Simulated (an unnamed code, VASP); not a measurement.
Two plane-wave programs on MgGeP2

```
Ge P Mg
1.0
    -2.89404    2.89404    5.31203
     2.89404   -2.89404    5.31203
     2.86524    2.86524   -5.31203
Ge P Mg
2 4 2
Direct
  0.75000 0.25000 0.50000
  0.00000 0.00000 0.00000
  0.65544 0.12500 0.03044
  0.09456 0.62500 0.96956
  0.37500 0.34456 0.46956
  0.87500 0.90544 0.53044
  0.25000 0.75000 0.50000
  0.50000 0.50000 0.00000
```

Change from the starting cell: strain = -0.01.

Alike in both runs: task relaxation of the atoms; functional PBE; k mesh 5 × 5 × 5; occupations fermi-dirac, width 0.05 eV; no spin polarisation.

|  | VASP | unnamed code |
| --- | --- | --- |
| version | VASP 6.6.1 | unnamed code |
| potentials or method | VASP PAW PBE potentials, release 64 (Ge_d, P, Mg) | unnamed-code PAW |
| plane-wave cutoff (eV) | 520 | 420 |
| valence electrons in the cell | 52 | 68 |

```tsv
	VASP	unnamed code	unnamed code less VASP
gap on the k mesh at the Fermi level, each at its own relaxed structure (eV)	1.46	1.46	+0.001
```

The two sets of potentials don't hold the same shells in valence.

Caveats: an odd mesh through Γ misses points on the zone boundary, where band edges often lie (VASP); odd divisions of the mesh miss points on the zone boundary, where band edges often lie, so the gap on the mesh can be too wide (unnamed code).

Run times:

- unnamed code: 22 s of wall time on 4 threads of an Arm Neoverse V2, started by `dft run input.yaml --threads 4 --pin off --max-ram 11264MiB --backend cpu --events-out ev --progress --plain --runs-dir out`.

Each run was timed once on a shared host, so it is rough. The unnamed code's time covers its whole relaxation, of 4 steps. The unnamed code was a development build.
